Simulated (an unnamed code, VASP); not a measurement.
# ScF3 in two plane-wave programs, part 2 of 2

One calculation is typed for both programs; each brings its own data sets and cutoff. How far apart do they land? The cell is taken from a series of VASP runs on this material, whose earlier steps may have relaxed, scaled or displaced it; both programs get it as it stands.

VASP 6.6.1 and the unnamed code.

So far. Step 4 (Comparison): The walks stopped with 0.00 GPa left in the unnamed code and -0.01 GPa in VASP; each walk ends within a tolerance, so the volume difference is uncertain by about these residues over the bulk modulus, most in soft cells.

**5. The unnamed code: relaxation of cell and atoms, r2SCAN with rVV10**

Level of this step: the unnamed code beside VASP: Kohn-Sham DFT, plane waves, r2SCAN with rVV10 (unnamed code).

The relaxed volume is the usual yardstick between codes: its relative difference is about their pressure difference at one cell divided by the bulk modulus.

The cell is taken from a series of VASP runs on this material, whose earlier steps may have relaxed, scaled or displaced it; both programs get it as it stands.

input.yaml

```yaml
crystal:
  lattice:
    - [4.0521798115, 0.0, 0.0]
    - [0.0, 4.0521798115, 0.0]
    - [0.0, 0.0, 4.0521798115]
  atoms:
    - { symbol: Sc, position: [0.0, 0.0, 0.0] }
    - { symbol: F, position: [0.0, 0.0, 0.5] }
    - { symbol: F, position: [0.0, 0.5, 0.0] }
    - { symbol: F, position: [0.5, 0.0, 0.0] }
hamiltonian:
  xc: r2scan
  pseudopotentials: { kind: paw }
  dispersion: rvv10
kpoints:
  mp_grid: { grid: [6, 6, 6] }
scf:
  occupations: { method: gaussian, width: 0.03 }
relax:
  f_tol: 0.01
  max_steps: 60
  cell: { stress_tol: 0.05 }
output:
  forces: true
  stress: true
```

Command:

```console
$ dft run input.yaml --threads 4 --pin off --max-ram 9216MiB --backend cpu --events-out ev --progress --plain --runs-dir out
```

Numbers of over 12 decimals in the logs are rounded to 6 here.

The log of the run:

```text
[...]
Crystal: 4 atoms, lattice volume = 66.537 Å³
Basis set: ecut = 500 eV, 1743 PW (Γ), exchange–correlation on 144×144×144 points (64 copies of the dense FFT grid, shifted against one another)
Bands: 20, of which v1, the nominal top of the filled ones, is band 16 counted from 1 (15 counted from 0)
Symmetry: 48 space group operations
[...]
k-points: 20 of 216
[...]
0.000000      -0.000000       0.040507
  P = ⅓ Tr σ = 0.0405 GPa (0.405 kbar)
--- Relaxed structure (3 steps of the walk, 3 accepted, 1 SCFs on fresh bases) ---
[...]
cell:  # Å, volume = 65.0340 Å³
    - [4.021426, 0, 0]
    - [0, 4.021426, 0.0]
    - [0, 0.0, 4.021426]
  atoms:
    - { symbol: Sc, position: [0, 0, 0] }
    - { symbol: F, position: [0, 0, 0.5] }
    - { symbol: F, position: [0, 0.5, 0] }
    - { symbol: F, position: [0.5, 0, 0] }
[key lines of the parts left out:]
SCF converged after 6 iterations
Free energy (F): -4576.354302 eV
Fermi energy:    2.654203 eV
```

It took 8 s on 4 threads of AMD EPYC 7R32 (Zen 2), shared host; peak memory 0.62 GiB; 28 s of CPU time.

**6. VASP: relaxation of cell and atoms, r2SCAN with rVV10**

The same cell, functional, mesh and smearing now go to VASP, with its own data sets and cutoff.

INCAR

```
SYSTEM = ScF3
PREC = Accurate
ENCUT = 520
EDIFF = 1E-06
NELM = 100
ISMEAR = 0
SIGMA = 0.03
LREAL = .FALSE.
ALGO = Normal
METAGGA = R2SCAN
LUSE_VDW = .TRUE.
IVDW_NL = 2
BPARAM = 11.95
CPARAM = 0.0093
LASPH = .TRUE.
NBANDS = 22
LORBIT = 11
LWAVE = .FALSE.
LCHARG = .FALSE.
KPAR = 4
IBRION = 2
NSW = 50
ISIF = 3
EDIFFG = -0.004
```

POSCAR

```
ScF3
1.0
    4.0521798115      0.0000000000      0.0000000000
    0.0000000000      4.0521798115      0.0000000000
    0.0000000000      0.0000000000      4.0521798115
Sc F
1 3
Direct
    0.0000000000      0.0000000000      0.0000000000
    0.0000000000      0.0000000000      0.5000000000
    0.0000000000      0.5000000000      0.0000000000
    0.5000000000      0.0000000000      0.0000000000
```

KPOINTS

```
Automatic mesh
0
Gamma
6 6 6
0 0 0
```

Potentials, in the order of the species: Sc_sv and F (PBE family, release 64).

Command:

```console
$ mpirun -np 4 vasp_std
```

The log of the run:

```text
[banner, memory and clock lines left out]
running    4 mpi-ranks, on    1 nodes
[...]
|                                                                             |
|               ----> ADVICE to this user running VASP <----                  |
|                                                                             |
|     You have switched on vdW-DFT.                                           |
|     This routine was written and supplied by Jiri Klimes. We recommend      |
|     that you carefully read and cite the following publications:            |
|       J. Klimes, D.R. Bowler, A. Michelides                                 |
|          J. Phys.: Cond Matt. 22 022201 (2010)                              |
|       J. Klimes, D.R. Bowler, A. Michelides                                 |
|          Phys. Rev. B. 83, 195131 (2011)                                    |
|     and references therein.                                                 |
|                                                                             |

[...]
DAV:   6    -0.365104845999E+02    0.53295E-05   -0.19947E-06   646   0.159E-02    0.303E-03
Total rVV10 correction in eV:      1.1203635    32.0019541
Total rVV10 correction in eV:      1.1203635    32.0019541
Total rVV10 correction in eV:      1.1203635    32.0019541
Total rVV10 correction in eV:      1.1203635    32.0019541
DAV:   7    -0.365104835308E+02    0.10691E-05   -0.36721E-07   566   0.682E-03    0.175E-03
Total rVV10 correction in eV:      1.1203745    32.0019541
Total rVV10 correction in eV:      1.1203745    32.0019541
Total rVV10 correction in eV:      1.1203745    32.0019541
Total rVV10 correction in eV:      1.1203745    32.0019541
DAV:   8    -0.365104836774E+02   -0.14664E-06   -0.69150E-08   614   0.377E-03
Total rVV10 correction in eV:      1.1203795    32.0019541
Total rVV10 correction in eV:      1.1203795    32.0019541
Total rVV10 correction in eV:      1.1203795    32.0019541
Total rVV10 correction in eV:      1.1203795    32.0019541
Total rVV10 correction in eV:      1.1203775    32.0019541
Total rVV10 correction in eV:      1.1203775    32.0019541
Total rVV10 correction in eV:      1.1203775    32.0019541
Total rVV10 correction in eV:      1.1203775    32.0019541
   3 F= -.36510484E+02 E0= -.36510484E+02  d E =-.385637E-02
[...]
reached required accuracy - stopping structural energy minimisation
```

Parts of OUTCAR (step 6):

```text
  Total       -0.0123821     -0.0123821     -0.0123821      0.0000000     -0.0000000      0.0000000
  in kB       -0.3022310     -0.3022310     -0.3022310      0.0000000     -0.0000000      0.0000000
  external PRESSURE =      -0.3022310 kB  Pullay stress =       0.0000000 kB

 POSITION                                       TOTAL-FORCE (eV/Angst)
 -----------------------------------------------------------------------------------
      0.00000      0.00000      0.00000        -0.000000      0.000000      0.000000
      0.00000     -0.00000      2.01694         0.000000     -0.000000      0.000000
     -0.00000      2.01694      0.00000        -0.000000      0.000000      0.000000
      2.01694     -0.00000      0.00000        -0.000000      0.000000      0.000000
 -----------------------------------------------------------------------------------
    total drift:                               -0.000000      0.000000      0.000000

  FREE ENERGIE OF THE ION-ELECTRON SYSTEM (eV)
  ---------------------------------------------------
  free  energy   TOTEN  =       -36.5104836774 eV

  energy  without entropy=      -36.5104836774  energy(sigma->0) =      -36.51048368

[... 2 parts as in an earlier step ...]

[... 2 further parts left out ...]
[key lines of the parts left out:]
E-fermi :  -4.0038
```

**7. Side by side**

What differs besides the data sets and the points named for the pairs above, as far as they apply: VASP keeps PBE cores, the unnamed code makes them for the functional; the cutoff is 500 eV in the unnamed code and 520 eV in VASP. Total energies have different zeros and are not compared.

The two programs side by side:

```tsv
quantity	unnamed code	VASP	difference
volume (Å³)	65.03	65.64	-0.92 %
edge a after relaxation, in the typed setting (Å)	4.021	4.034	-0.31 %
```

The walks stopped with 0.04 GPa left in the unnamed code and -0.03 GPa in VASP; each walk ends within a tolerance, so the volume difference is uncertain by about these residues over the bulk modulus, most in soft cells.

**8. Summary of results**

```json
{"difference in volume (relaxation of cell and atoms, PBE)": "-0.47 %", "difference in volume (relaxation of cell and atoms, r2SCAN with rVV10)": "-0.92 %"}
```

What this shows: The difference in volume is -0.92 % (relaxation of cell and atoms, r2SCAN with rVV10), within the 1.2 % picked in this series as the mark of a large difference, as far as the stopping tolerances let one tell. How closely two codes agree says nothing of how well the functional describes the real material.

[Lines on the potential files, build, host, timing and source positions are cut from VASP's logs without a mark.]

[Logs are printed without paths, hosts, clocks, repeated set-up lines and the standing remarks that a program may print on its own settings, such as how far it seeks lower states.]

[Hosts, paths, dates, database ids (printed as entryN), source tags and the programs' standing remarks are cut or masked in the printed files.]
